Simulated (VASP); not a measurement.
# NbB2 (P6/mmm) in VASP: notebook

NbB2 is run at these levels: r2SCAN; tasks: single point.

Program: VASP 6.6.1. These are calculated values, not measurements. Logs are shortened: lines on timing, memory, paths and dates and some standing lists are left out, and cuts for length are marked.

**1. The cell of the first run**

Symmetry: P6/mmm, No. 191, hexagonal system. Conventional cell: a = 3.131 Å, b = 3.131 Å, c = 3.361 Å, α = 90.00°, β = 90.00°, γ = 120.00°. Within 3.4 Å of Nb (site symmetry 6/mmm) lie 12 B at 2.47 Å and 8 Nb at 3.13 to 3.36 Å. B (site symmetry -6m2) has 3 B at 1.81 Å and 6 Nb at 2.47 Å within 2.5 Å.

**2. Single point, r2SCAN (9.51 Å³/atom)**

The input, POSCAR:

```
NbB2
1.0
    3.1306430243      0.0000000000      0.0000000000
   -1.5653215122      2.7112163893      0.0000000000
    0.0000000000      0.0000000000      3.3608978767
Nb B
1 2
Direct
    0.0000000000      0.0000000000      0.0000000000
    0.3333333333      0.6666666667      0.5000000000
    0.6666666667      0.3333333333      0.5000000000
```

The input, INCAR.step1:

```
ALGO = Normal ; EDIFF = 1E-4
ENCUT = 520 ; GGA = PE
ISMEAR = 0 ; LASPH = True
LCHARG = False ; LREAL = False
LWAVE = True ; NBANDS = 16
NELM = 80 ; PREC = Accurate
SIGMA = 0.1
```

The input, INCAR.step2:

```
ALGO = Normal ; EDIFF = 1E-6
ENCUT = 520 ; ISIF = 2
ISMEAR = 0 ; ISTART = 1
LASPH = True ; LCHARG = False
LMIXTAU = True ; LREAL = False
LWAVE = False ; METAGGA = R2SCAN
NBANDS = 16 ; NELM = 80
PREC = Accurate ; SIGMA = 0.1
```

The input, KPOINTS:

```
k-points
0
Gamma
  18 18 12
```

Potentials or basis: VASP PAW PBE potentials, release 64 (Nb_sv, B).

Command:

```console
$ cat potpaw_PBE.64/Nb_sv/POTCAR potpaw_PBE.64/B/POTCAR > POTCAR
$ cp INCAR.step1 INCAR
$ mpirun -np 1 vasp_std > vasp.out
$ cp INCAR.step2 INCAR
$ mpirun -np 1 vasp_std > vasp.out
```

OUTCAR:

```text
EDIFF = 1E-6
   ENCUT = 520
   ISIF = 2
   ISMEAR = 0
   ISTART = 1
   LASPH = True
   LREAL = False
   METAGGA = R2SCAN
   NELM = 80
   PREC = Accurate

 ion  position               nearest neighbor table
   1  0.000  0.000  0.000-   2 2.47   3 2.47   2 2.47   3 2.47   3 2.47   3 2.47   2 2.47   2 2.47
                             3 2.47   3 2.47   2 2.47   2 2.47
   2  0.333  0.667  0.500-   3 1.81   3 1.81   3 1.81   1 2.47   1 2.47   1 2.47   1 2.47   1 2.47
                             1 2.47
   3  0.667  0.333  0.500-   2 1.81   2 1.81   2 1.81   1 2.47   1 2.47   1 2.47   1 2.47   1 2.47
                             1 2.47

  LATTYP: Found a hexagonal cell.
 ALAT       =     3.1306430243
 C/A-ratio  =     1.0735487408

  Lattice vectors:

 A1 = (   3.1306430243,   0.0000000000,   0.0000000000)
 A2 = (  -1.5653215122,   2.7112163893,   0.0000000000)
 A3 = (   0.0000000000,   0.0000000000,   3.3608978767)

Analysis of symmetry for initial positions (statically):
=====================================================================
 Subroutine PRICEL returns:
 Original cell was already a primitive cell.

 Routine SETGRP: Setting up the symmetry group for a
 hexagonal supercell.

 Subroutine GETGRP returns: Found 24 space group operations
 (whereof 24 operations were pure point group operations)
 out of a pool of 24 trial point group operations.

The static configuration has the point symmetry D_6h.

Analysis of symmetry for dynamics (positions and initial velocities):
=====================================================================
 Subroutine PRICEL returns:
 Original cell was already a primitive cell.

 Routine SETGRP: Setting up the symmetry group for a
 hexagonal supercell.

 Subroutine GETGRP returns: Found 24 space group operations
 (whereof 24 operations were pure point group operations)
 out of a pool of 24 trial point group operations.

The dynamic configuration has the point symmetry D_6h.

 Subroutine INISYM returns: Found 24 space group operations
 (whereof 24 operations are pure point group operations),
 and found     1 'primitive' translations

----------------------------------------------------------------------------------------

                                     Primitive cell

[... 82 lines left out ...]
 SYSTEM =  unknown system
   PREC   = accura    normal or accurate (medium, high low for compatibility)
   ISTART =      1    job   : 0-new  1-cont  2-samecut
   ICHARG =      0    charge: 1-file 2-atom 10-const
   ISPIN  =      1    spin polarized calculation?
   LNONCOLLINEAR =      F non collinear calculations
   LSORBIT =      F    spin-orbit coupling
   LASPH  =      T    aspherical Exc in radial PAW
   ENCUT  =  520.0 eV  38.22 Ry    6.18 a.u.   5.82  5.82  6.25*2*pi/ulx,y,z
   NELM   =     80;   NELMIN=  2; NELMDL=  0     # of ELM steps
   EDIFF  = 0.1E-05   stopping-criterion for ELM
   LREAL  =      F    real-space projection
[... 7 lines left out ...]
   TEBEG  =    0.0;   TEEND  =   0.0 temperature during run
   PSTRESS=    0.0 pullay stress
   NELECT =      19.0000    total number of electrons
   NUPDOWN=      -1.0000    fix difference up-down
   EMIN   =  10.00;   EMAX   =-10.00  energy-range for DOS
   EFERMI =   0.00;   METHOD = LEGACY
   ISMEAR =     0;   SIGMA  =   0.10  broadening in eV -4-tet -1-fermi 0-gaus
   EFERMI_NEDOS =   21; number of points for ismear=-14 and -15
   IALGO  =     38    algorithm
   IMIX   =      4    mixing-type and parameters
     AMIX     =   0.40;   BMIX     =  1.00
     AMIX_MAG =   1.60;   BMIX_MAG =  1.00
  volume/ion in A,a.u.               =       9.51        64.17
  Fermi-wavevector in a.u.,A,eV,Ry     =   1.429689  2.701721 27.810467  2.044012
  Thomas-Fermi vector in A             =   2.549616
   LORBIT       =      0    0 simple, 1 ext, 2 COOP (PROOUT), +10 PAW based schemes
   METAGGA = R2SCAN    functional components
   LHFCALC =     F    Hartree Fock is set to
   AEXX    =    0.0000 exact exchange contribution
   IVDW    =     0    specifies the selected vdW correction
   LEPSILON=     F    determine dielectric tensor
   LRPA    =     F    only Hartree local field effects (RPA)
 non-spin polarized calculation
 Gauss-broadening in eV      SIGMA  =   0.10
  energy-cutoff  :      520.00
  volume of cell :       28.53
 maximum number of plane-waves:       782
 NGX is ok and might be reduce to    24
   NGX = 11   NGY = 11   NGZ = 13

 number of electron      18.9999999 magnetization

 Free energy of the ion-electron system (eV)
  ---------------------------------------------------
  ext. energy  EPLUGINS =         0.00000000
  ---------------------------------------------------
  free energy    TOTEN  =       -41.77466507 eV

  energy without entropy =      -41.76926963  energy(sigma->0) =      -41.77196735

 E-fermi :  12.2582     XC(G=0): -13.9976

 val. band max:       12.2553178013   @ k =   0.0000   0.0000   0.1667
 cond. band min:      12.2614347443   @ k =   0.1667   0.0556   0.0833
 fundamental gap:      0.0061169430
 Fermi energy:        12.2582381129

 k-point     1 :       0.0000    0.0000    0.0000
  band No.  band energies     occupation
      1     -45.4929      2.00000
      2     -20.9557      2.00000
      3     -20.5101      2.00000
      4     -20.5101      2.00000
      5      -2.8252      2.00000
      6       7.8527      2.00000
[... 433 lines left out ...]
      3     -20.8305      2.00000
      4     -20.7238      2.00000
      5       0.8486      2.00000
      6       2.4541      2.00000
[... 8 lines left out ...]
     15      20.4432      0.00000
     16      20.6000      0.00000

 [... further k-points ...]

------------------------ aborting loop because EDIFF is reached ----------------------------------------

  FORCE on cell =-STRESS in cart. coord.  units (eV):
  Direction    XX          YY          ZZ          XY          YZ          ZX
  --------------------------------------------------------------------------------------
  -------------------------------------------------------------------------------------
  Total       -1.4822327     -1.4822327     -1.5096844      0.0000000      0.0000000      0.0000000
  in kB      -83.2480199    -83.2480199    -84.7898162      0.0000000      0.0000000      0.0000000
  external PRESSURE =     -83.7619520 kB  Pullay stress =       0.0000000 kB

 VOLUME and BASIS-vectors are now :
 -----------------------------------------------------------------------------
  energy-cutoff  :      520.00
  volume of cell :       28.53
      direct lattice vectors                 reciprocal lattice vectors
     3.130643024  0.000000000  0.000000000     0.319423196  0.184419068  0.000000000
    -1.565321512  2.711216389  0.000000000     0.000000000  0.368838136  0.000000000
     0.000000000  0.000000000  3.360897877     0.000000000  0.000000000  0.297539538

 POSITION                                       TOTAL-FORCE (eV/Angst)
 -----------------------------------------------------------------------------------
      0.00000      0.00000      0.00000        -0.000000      0.000000     -0.000000
     -0.00000      1.80748      1.68045         0.000000      0.000000      0.000000
      1.56532      0.90374      1.68045        -0.000000     -0.000000     -0.000000
 -----------------------------------------------------------------------------------
    total drift:                               -0.000000      0.000000      0.000000

  FREE ENERGIE OF THE ION-ELECTRON SYSTEM (eV)
  ---------------------------------------------------
  free  energy   TOTEN  =       -41.7746650651 eV

  energy  without entropy=      -41.7692696300  energy(sigma->0) =      -41.77196735
```

It took 3.9 min on 1 thread of AMD EPYC 9R45 (Zen 5), shared host; peak memory 0.21 GiB.

What came out:

* Free energy: -41.7747 eV
* Pressure: -8.4 GPa
* Band gap on the k mesh: zero (an odd number of electrons rules out a gap without spin polarisation)

Stress tensor (GPa, compression positive):
```
-8.32  0.00  0.00
 0.00 -8.32  0.00
 0.00  0.00 -8.48
```

Caveat: the cell stands under tension; the PAW data sets were made with another functional, which shifts forces and pressure a little.

**3. Single point, r2SCAN (9.79 Å³/atom)**

This run uses another cell than the first one, of 9.79 Å³/atom.

The input, POSCAR:

```
NbB2
1.0
    3.1567555755      0.0000000000      0.0000000000
   -1.5783777877      2.7338305219      0.0000000000
    0.0000000000      0.0000000000      3.4018028714
Nb B
1 2
Direct
    0.0000000000      0.0000000000      0.0000000000
    0.3333333333      0.6666666667      0.5000000000
    0.6666666667      0.3333333333      0.5000000000
```

The input, INCAR.step1:

```
ALGO = Normal
EDIFF = 1E-4
ENCUT = 520
GGA = PE
ISMEAR = 0
LASPH = T
LCHARG = F
LREAL = F
LWAVE = T
NBANDS = 16
NELM = 60
PREC = Accurate
SIGMA = 0.1
```

The input, INCAR.step2:

```
ALGO = Normal
EDIFF = 1E-6
ENCUT = 520
ISIF = 2
ISMEAR = 0
ISTART = 1
LASPH = T
LCHARG = F
LMIXTAU = T
LREAL = F
LWAVE = F
METAGGA = R2SCAN
NBANDS = 16
NELM = 60
PREC = Accurate
SIGMA = 0.1
```

KPOINTS is that of step 2.

Potentials or basis: VASP PAW PBE potentials, release 64 (Nb_sv, B).

Command:

```console
$ cat potpaw_PBE.64/Nb_sv/POTCAR potpaw_PBE.64/B/POTCAR > POTCAR
$ cp INCAR.step1 INCAR
$ mpirun -np 1 vasp_std > vasp.out
$ cp INCAR.step2 INCAR
$ mpirun -np 1 vasp_std > vasp.out
```

Run time: 4.6 min. Hardware: 1 thread of AMD EPYC 9R45 (Zen 5), shared host; peak memory 0.21 GiB.

It converged, with:

| Quantity | Value |
| --- | --- |
| Free energy | -41.7129 eV |
| Pressure | -15.4 GPa |
| Band gap on the k mesh | zero (an odd number of electrons rules out a gap without spin polarisation) |

Stress tensor (GPa, compression positive):
```
-15.37   0.00   0.00
  0.00 -15.37   0.00
  0.00   0.00 -15.49
```

Levels at points of the mesh, in eV from the Fermi level:
| k point | band 7 | band 8 | band 9 | band 10 | band 11 | band 12 |
| --- | --- | --- | --- | --- | --- | --- |
| (0.00, 0.00, 0.00) | -4.25 | -4.19 | -3.43 | 1.17 | 1.17 | 3.01 |
| (0.50, 0.00, 0.00) | -5.26 | -4.36 | -4.35 | 0.26 | 1.71 | 2.47 |
| (0.00, 0.00, 0.50) | -1.95 | -1.95 | -1.69 | -1.69 | -1.14 | -1.14 |
| (0.50, 0.00, 0.50) | -6.24 | -5.80 | -3.73 | 1.97 | 2.80 | 3.40 |

Caveat: the cell stands under tension; the PAW data sets were made with another functional, which shifts forces and pressure a little.

**4. Single point, r2SCAN (10.16 Å³/atom)**

This run uses another cell than the first one, of 10.16 Å³/atom.

The input, POSCAR:

```
NbB2
1.0
    3.1901116547      0.0000000000      0.0000000000
   -1.5950558273      2.7627177339      0.0000000000
    0.0000000000      0.0000000000      3.4567351690
Nb B
1 2
Direct
    0.0000000000      0.0000000000      0.0000000000
    0.3333333333      0.6666666667      0.5000000000
    0.6666666667      0.3333333333      0.5000000000
```

The input, INCAR.step1:

```
ALGO = Normal
EDIFF = 1E-4
ENCUT = 520
GGA = PE
ISMEAR = 0
LASPH = True
LCHARG = False
LREAL = False
LWAVE = True
NBANDS = 16
NELM = 60
PREC = Accurate
SIGMA = 0.1
```

The input, INCAR.step2:

```
ALGO = Normal
EDIFF = 1E-6
ENCUT = 520
ISIF = 2
ISMEAR = 0
ISTART = 1
LASPH = True
LCHARG = True
LELF = True
LMIXTAU = True
LREAL = False
LVHAR = True
LWAVE = False
METAGGA = R2SCAN
NBANDS = 16
NELM = 60
PREC = Accurate
SIGMA = 0.1
```

KPOINTS is that of step 3.

Command:

```console
$ cat potpaw_PBE.64/Nb_sv/POTCAR potpaw_PBE.64/B/POTCAR > POTCAR
$ cp INCAR.step1 INCAR
$ mpirun -np 1 vasp_std > vasp.out
$ cp INCAR.step2 INCAR
$ mpirun -np 1 vasp_std > vasp.out
```

Run time: 3.9 min. Hardware: 1 thread of AMD EPYC 9R45 (Zen 5), shared host; peak memory 0.22 GiB.

Results (log left out):

```
Free energy            : -41.5788 eV
Pressure               : -23.2 GPa
Band gap on the k mesh : zero (an odd number of electrons rules out a gap without spin polarisation)
```

Levels at points of the mesh, in eV from the Fermi level:
```csv
k point,band 7,band 8,band 9,band 10,band 11,band 12
"(0.00, 0.00, 0.00)",-4.06,-4.02,-3.41,1.10,1.10,2.84
"(0.50, 0.00, 0.00)",-5.09,-4.23,-4.15,0.24,1.68,2.37
"(0.00, 0.00, 0.50)",-1.85,-1.85,-1.57,-1.57,-1.08,-1.08
"(0.50, 0.00, 0.50)",-6.00,-5.58,-3.69,1.80,2.66,3.30
```

Caveat: the cell stands under tension; the PAW data sets were made with another functional, which shifts forces and pressure a little.

**5. The runs side by side**

| cell | gap on the mesh (eV) | pressure (GPa) |
| --- | --- | --- |
| a = 3.131, b = 3.131, c = 3.361 Å, angles 90.0, 90.0, 120.0°, 3 atoms | none | -8.4 |
| a = 3.157, b = 3.157, c = 3.402 Å, angles 90.0, 90.0, 120.0°, 3 atoms | none | -15.4 |
| a = 3.190, b = 3.190, c = 3.457 Å, angles 90.0, 90.0, 120.0°, 3 atoms | none | -23.2 |

Alike in all rows: task single point; level r2SCAN; potentials or basis VASP PAW PBE potentials, release 64 (Nb_sv, B); no spin polarisation; k mesh 18 × 18 × 12; cutoff (eV) 520; smearing gaussian 0.1 eV.

Caveats: the cell stands under tension; the PAW data sets were made with another functional, which shifts forces and pressure a little.

Total energies depend on the potentials used, so only differences within one code and one set of settings carry meaning.
